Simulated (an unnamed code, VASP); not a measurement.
# Cross-check of HfO2 between VASP and the unnamed code, part 2 of 2

Aim: how closely do two programs agree when they are given the same cell, functional and k mesh? The structure shown is the end of the unnamed-code relaxation below.

VASP 6.6.1 and the unnamed code.

So far: Starting point; the unnamed code: relaxation, PBEsol.

**3. VASP: single point, PBEsol**

Level of this step: PBEsol; plane waves and PAW (Hf_pv, O) (VASP).

The same cell, functional, mesh and smearing now go to VASP, with its own data sets.

Lines of VASP's logs that name or quote its potential files are left out.

File INCAR:

```
SYSTEM = HfO2
PREC = Accurate
ENCUT = 600
EDIFF = 1E-06
NELM = 120
ISMEAR = -1
SIGMA = 0.02
LREAL = .FALSE.
ALGO = Normal
GGA = PS
NBANDS = 56
LASPH = .TRUE.
LORBIT = 11
LWAVE = .FALSE.
LCHARG = .FALSE.
ISIF = 2
GGA_COMPAT = .FALSE.
EFERMI = MIDGAP
KPAR = 2
```

File POSCAR:

```
HfO2
1.0
    4.9691233379      0.0000000000      0.0544576857
    0.0000000000      5.1709970540      0.0000000000
   -0.7782372302      0.0000000000      5.0202012875
Hf O
4 8
Direct
    0.2774840111      0.0404028719      0.2104678359
    0.7225159889      0.5404028719      0.2895321641
    0.7225159889      0.9595971281      0.7895321641
    0.2774840111      0.4595971281      0.7104678359
    0.4425485609      0.7615801918      0.4873705168
    0.5574514391      0.2615801918      0.0126294832
    0.5574514391      0.2384198082      0.5126294832
    0.4425485609      0.7384198082      0.9873705168
    0.0888180641      0.3690678872      0.3128821812
    0.9111819359      0.8690678872      0.1871178188
    0.9111819359      0.6309321128      0.6871178188
    0.0888180641      0.1309321128      0.8128821812
```

File KPOINTS:

```
Automatic mesh
0
Gamma
6 6 6
0 0 0
```

PAW data sets: Hf_pv and O (PBE family, release 64).

The run is started by

```
mpirun -np 2 vasp_std
```

Numbers of over 12 decimals in the logs are rounded to 6 here.

The program printed:

```text
[banner, memory and clock lines left out]
running    2 mpi-ranks, on    1 nodes
 distrk:  each k-point on    1 cores,    2 groups
 distr:  one band on    1 cores,    1 groups

 POSCAR found type information on POSCAR HfO
 POSCAR found :  2 types and      12 ions
|                                                                             |
|               ----> ADVICE to this user running VASP <----                  |
|                                                                             |
|     You enforced a specific xc type in the INCAR file but a different       |
|     [... a line on the potential file left out ...]
|     I HOPE YOU KNOW WHAT YOU ARE DOING!                                     |
|                                                                             |

 LDA part: xc-table for (Slater+PW92), standard interpolation
 POSCAR, INCAR and KPOINTS ok, starting setup
 FFT: planning ... GRIDC
 FFT: planning ... GRID_SOFT
 FFT: planning ... GRID
 WAVECAR not read
 entering main loop
       N       E                     dE             d eps       ncg     rms          rms(c)
DAV:   1     0.603608558587E+03    0.60361E+03   -0.54850E+04  8960   0.177E+03
DAV:   2    -0.109126940676E+03   -0.71274E+03   -0.69146E+03 11208   0.435E+02
DAV:   3    -0.145863160255E+03   -0.36736E+02   -0.36573E+02 10480   0.883E+01
DAV:   4    -0.146344463817E+03   -0.48130E+00   -0.48043E+00 11160   0.109E+01
DAV:   5    -0.146351352975E+03   -0.68892E-02   -0.68871E-02 10752   0.123E+00    0.120E+02
DAV:   6    -0.127633593652E+03    0.18718E+02   -0.93825E+01 10008   0.395E+01    0.972E+01
DAV:   7    -0.127282368036E+03    0.35123E+00   -0.51857E+00 10920   0.112E+01    0.482E+01
DAV:   8    -0.127254607224E+03    0.27761E-01   -0.29303E-01 10560   0.295E+00    0.773E+00
DAV:   9    -0.127226881961E+03    0.27725E-01   -0.11534E-01 10208   0.175E+00    0.439E+00
DAV:  10    -0.127225137805E+03    0.17442E-02   -0.98008E-03 11272   0.491E-01    0.740E-01
DAV:  11    -0.127225249627E+03   -0.11182E-03   -0.12665E-03 10744   0.189E-01    0.235E-01
DAV:  12    -0.127225271769E+03   -0.22141E-04   -0.24283E-04 10552   0.817E-02    0.104E-01
DAV:  13    -0.127225270289E+03    0.14802E-05   -0.53732E-05 10488   0.330E-02    0.141E-02
DAV:  14    -0.127225271570E+03   -0.12811E-05   -0.59489E-06  9480   0.126E-02    0.250E-02
DAV:  15    -0.127225272221E+03   -0.65128E-06   -0.96351E-07  6544   0.505E-03
   1 F= -.12722527E+03 E0= -.12722527E+03  d E =0.000000E+00
```

Hardware: 2 MPI ranks of Intel Xeon Platinum 8559C (Emerald Rapids), shared host.

Parts of OUTCAR (step 3):

```text
ion  position               nearest neighbor table
   1  0.277  0.040  0.210-  10 2.01   9 2.04   5 2.10  12 2.15   6 2.16   8 2.16   7 2.18   3 3.27
                             3 3.31   4 3.34   4 3.34   2 3.39   2 3.39   3 3.44   2 3.84   2 3.84
   2  0.723  0.540  0.290-   9 2.01  10 2.04   6 2.10  11 2.15   5 2.16   7 2.16   8 2.18   4 3.27
                             4 3.31   3 3.34   3 3.34   1 3.39   1 3.39   4 3.44   1 3.84   1 3.84
   3  0.723  0.960  0.790-  12 2.01  11 2.04   7 2.10  10 2.15   8 2.16   6 2.16   5 2.18   1 3.27
                             1 3.31   2 3.34   2 3.34   4 3.39   4 3.39   1 3.44   4 3.84   4 3.84
   4  0.277  0.460  0.710-  11 2.01  12 2.04   8 2.10   9 2.15   7 2.16   5 2.16   6 2.18   2 3.27
                             2 3.31   1 3.34   1 3.34   3 3.39   3 3.39   2 3.44   3 3.84   3 3.84
   5  0.443  0.762  0.487-   1 2.10   2 2.16   4 2.16   3 2.18
   6  0.557  0.262  0.013-   2 2.10   1 2.16   3 2.16   4 2.18
   7  0.557  0.238  0.513-   3 2.10   4 2.16   2 2.16   1 2.18
   8  0.443  0.738  0.987-   4 2.10   3 2.16   1 2.16   2 2.18
   9  0.089  0.369  0.313-   2 2.01   1 2.04   4 2.15
  10  0.911  0.869  0.187-   1 2.01   2 2.04   3 2.15
  11  0.911  0.631  0.687-   4 2.01   3 2.04   2 2.15
  12  0.089  0.131  0.813-   3 2.01   4 2.04   1 2.15

  LATTYP: Found a simple monoclinic cell.
 ALAT       =     4.9694217357
 B/A-ratio  =     1.0405631337
 C/A-ratio  =     1.0222848948
 COS(beta)  =    -0.1423529305

 Subroutine GETGRP returns: Found  4 space group operations
 (whereof  2 operations were pure point group operations)

The static configuration has the point symmetry S_2 .
 The point group associated with its full space group is C_2h.

 Found     80 irreducible k-points:

   k-points           NKPTS =     80   k-points in BZ     NKDIM =     80   number of bands    NBANDS=     56

   dimension x,y,z NGX =    40 NGY =   42 NGZ =   42
   dimension x,y,z NGXF=    80 NGYF=   84 NGZF=   84

   ENCUT  =  600.0 eV  44.10 Ry    6.64 a.u.   9.93 10.33 10.15*2*pi/ulx,y,z

   NELECT =      88.0000    total number of electrons

 k-points in reciprocal lattice and weights: Automatic mesh
   0.00000000  0.00000000  0.00000000       0.005
   0.16666667  0.00000000  0.00000000       0.009
   0.33333333  0.00000000 -0.00000000       0.009
   0.50000000  0.00000000  0.00000000       0.005
   0.00000000  0.16666667  0.00000000       0.009
   0.16666667  0.16666667  0.00000000       0.019
   0.33333333  0.16666667 -0.00000000       0.019
   0.50000000  0.16666667  0.00000000       0.009
   0.00000000  0.33333333  0.00000000       0.009
[...]
0.33333333  0.50000000  0.50000000       0.009
   0.50000000  0.50000000  0.50000000       0.005

 average (electrostatic) potential at core
       1 -36.7428       2 -36.7428       3 -36.7428       4 -36.7428       5 -70.2039
       6 -70.2039       7 -70.2039       8 -70.2039       9 -69.7133      10 -69.7133
      11 -69.7133      12 -69.7133

 E-fermi :   5.5262

 k-point     1 :       0.0000    0.0000    0.0000
  band No.  band energies     occupation
    ...
     40       2.3962      2.00000
     41       2.7348      2.00000
     42       3.1468      2.00000
     43       3.2568      2.00000
     44       3.3148      2.00000
     45       7.8421      0.00000
     46       8.9149      0.00000
     47       9.0591      0.00000
     48       9.1221      0.00000
     49       9.3196      0.00000
    ...

 k-point     2 :       0.1667    0.0000    0.0000
  band No.  band energies     occupation
    ...
     40       2.5006      2.00000
     41       2.6345      2.00000
     42       3.0677      2.00000
     43       3.0772      2.00000
     44       3.2371      2.00000
     45       8.0203      0.00000
     46       8.4694      0.00000
     47       8.9259      0.00000
     48       9.0910      0.00000
     49       9.5819      0.00000
    ...

 k-point     3 :       0.3333    0.0000   -0.0000
  band No.  band energies     occupation
    ...
     40       2.5727      2.00000
     41       2.6953      2.00000
     42       2.9720      2.00000
     43       3.0987      2.00000
     44       3.1677      2.00000
     45       7.9307      0.00000
     46       8.4228      0.00000
     47       8.8902      0.00000
     48       9.0849      0.00000
     49       9.5775      0.00000
    ...

  Total        5.2326881      5.0399900      5.2070388      0.0000000      0.0000000     -0.1556115
  in kB       64.8818215     62.4924947     64.5637867      0.0000000      0.0000000     -1.9294777
  external PRESSURE =      63.9793676 kB  Pullay stress =       0.0000000 kB

  energy-cutoff  :      600.00
  volume of cell :      129.21
      direct lattice vectors                 reciprocal lattice vectors
     4.969123338  0.000000000  0.054457686     0.200901427  0.000000000  0.031143964
     0.000000000  5.170997054  0.000000000     0.000000000  0.193386302  0.000000000
    -0.778237230  0.000000000  5.020201287    -0.002179320  0.000000000  0.198857359

 POSITION                                       TOTAL-FORCE (eV/Angst)
 -----------------------------------------------------------------------------------
      1.21506      0.20892      1.07170        -0.005968      0.022884     -0.055788
      3.36495      2.79442      1.49286         0.005968      0.022884      0.055788
      2.97583      4.96207      4.00296         0.005968     -0.022884      0.055788
      0.82594      2.37658      3.58180        -0.005968     -0.022884     -0.055788
      1.81979      3.93813      2.47080         0.047322     -0.006702      0.004832
      2.76022      1.35263      0.09376        -0.047322     -0.006702     -0.004832
      2.37110      1.23287      2.60386        -0.047322      0.006702     -0.004832
      1.43067      3.81837      4.98090         0.047322      0.006702      0.004832
      0.19785      1.90845      1.57557        -0.019648     -0.039030      0.063764
      4.38215      4.49395      0.98899         0.019648     -0.039030     -0.063764
      3.99303      3.26255      3.49909         0.019648      0.039030     -0.063764
     -0.19127      0.67705      4.08567        -0.019648      0.039030      0.063764
 -----------------------------------------------------------------------------------
    total drift:                               -0.000000     -0.000000      0.000000

  FREE ENERGIE OF THE ION-ELECTRON SYSTEM (eV)
  ---------------------------------------------------
  free  energy   TOTEN  =      -127.2252722211 eV

  energy  without entropy=     -127.2252722211  energy(sigma->0) =     -127.22527222

 total charge
# of ion       s       p       d       tot
------------------------------------------
    1        0.329   6.699   1.573   8.601
    2        0.329   6.699   1.573   8.601
    3        0.329   6.699   1.573   8.601
    4        0.329   6.699   1.573   8.601
    5        1.552   3.562   0.000   5.114
    6        1.552   3.562   0.000   5.114
    7        1.552   3.562   0.000   5.114
    8        1.552   3.562   0.000   5.114
    9        1.556   3.545   0.000   5.101
   10        1.556   3.545   0.000   5.101
   11        1.556   3.545   0.000   5.101
   12        1.556   3.545   0.000   5.101
--------------------------------------------------
tot         13.748  55.228   6.292  75.268

[... 3 further parts left out ...]
```

The run ends at a pressure of 6.40 GPa, with forces up to 0.077 eV/Å.

**4. Differences**

Known differences besides the potentials themselves: the data sets hold 152 valence electrons in the unnamed code (on its PAW soft_1 files) and 88 in VASP; the unnamed code makes its cores anew for this functional, VASP keeps those of its PBE data sets; the unnamed code's pressure holds a Pulay correction, VASP's none. Total energies have different zeros and are not compared.

Both answers:

| quantity | unnamed code | VASP | difference |
| --- | --- | --- | --- |
| pressure (GPa) | 10.00 | 6.40 | +3.60 |
| gap on the k mesh (eV) | 4.428 | 4.415 | +0.013 |

Forces on 7 of the 12 atoms, those with the largest forces and the largest differences (eV/Å; atoms numbered as in POSCAR):

| atom | unnamed code x, y, z | VASP x, y, z |
| --- | --- | --- |
| Hf1 | 0.000, 0.000, 0.000 | -0.006, 0.023, -0.056 |
| Hf2 | 0.000, 0.000, 0.000 | 0.006, 0.023, 0.056 |
| Hf3 | 0.000, 0.000, 0.000 | 0.006, -0.023, 0.056 |
| O9 | 0.000, 0.000, 0.000 | -0.020, -0.039, 0.064 |
| O10 | 0.000, 0.000, 0.000 | 0.020, -0.039, -0.064 |
| O11 | 0.000, 0.000, 0.000 | 0.020, 0.039, -0.064 |
| O12 | 0.000, 0.000, 0.000 | -0.020, 0.039, 0.064 |

The forces differ by 36 meV/Å r.m.s., where the r.m.s. force is 0.000 eV/Å in the unnamed code and 0.036 eV/Å in VASP: the atoms lie near their places of rest in the unnamed code, so a percentage would say little (all taken over all components). A gap on the mesh is an upper bound, since the band edges may lie between its points; neither run holds spin-orbit coupling, which can move the band edges of a compound of Hf.

**5. Summary of results**

* r.m.s. force difference (single point, PBEsol): 36 meV/Å
* difference in pressure (single point, PBEsol): 3.6 GPa

The difference in pressure is 3.6 GPa (single point, PBEsol), beyond the 1 GPa picked in this series as the mark of a large difference. The data sets hold unlike numbers of valence electrons (152 in the unnamed code and 88 in VASP), so part of the differences may come from the potentials. By the marks of this series, far apart in the single point, PBEsol pair: the r.m.s. force difference, 36 meV/Å and the difference in pressure, 3.6 GPa. What causes the difference of the single point, PBEsol pair stays open here. Such differences can come from data sets, numerical settings and the points named under the comparisons, not from the functional's error against experiment.

[Lines on the potential files, build, host, timing and source positions are cut from VASP's logs without a mark.]

[Logs are printed without paths, hosts, clocks, repeated set-up lines and the standing remarks that a program may print on its own settings, such as how far it seeks lower states.]

[Hosts, paths, dates, database ids (printed as entryN), source tags and the programs' standing remarks are cut or masked in the printed files.]

[VASP runs that did not converge can be left out without a line of their own.]
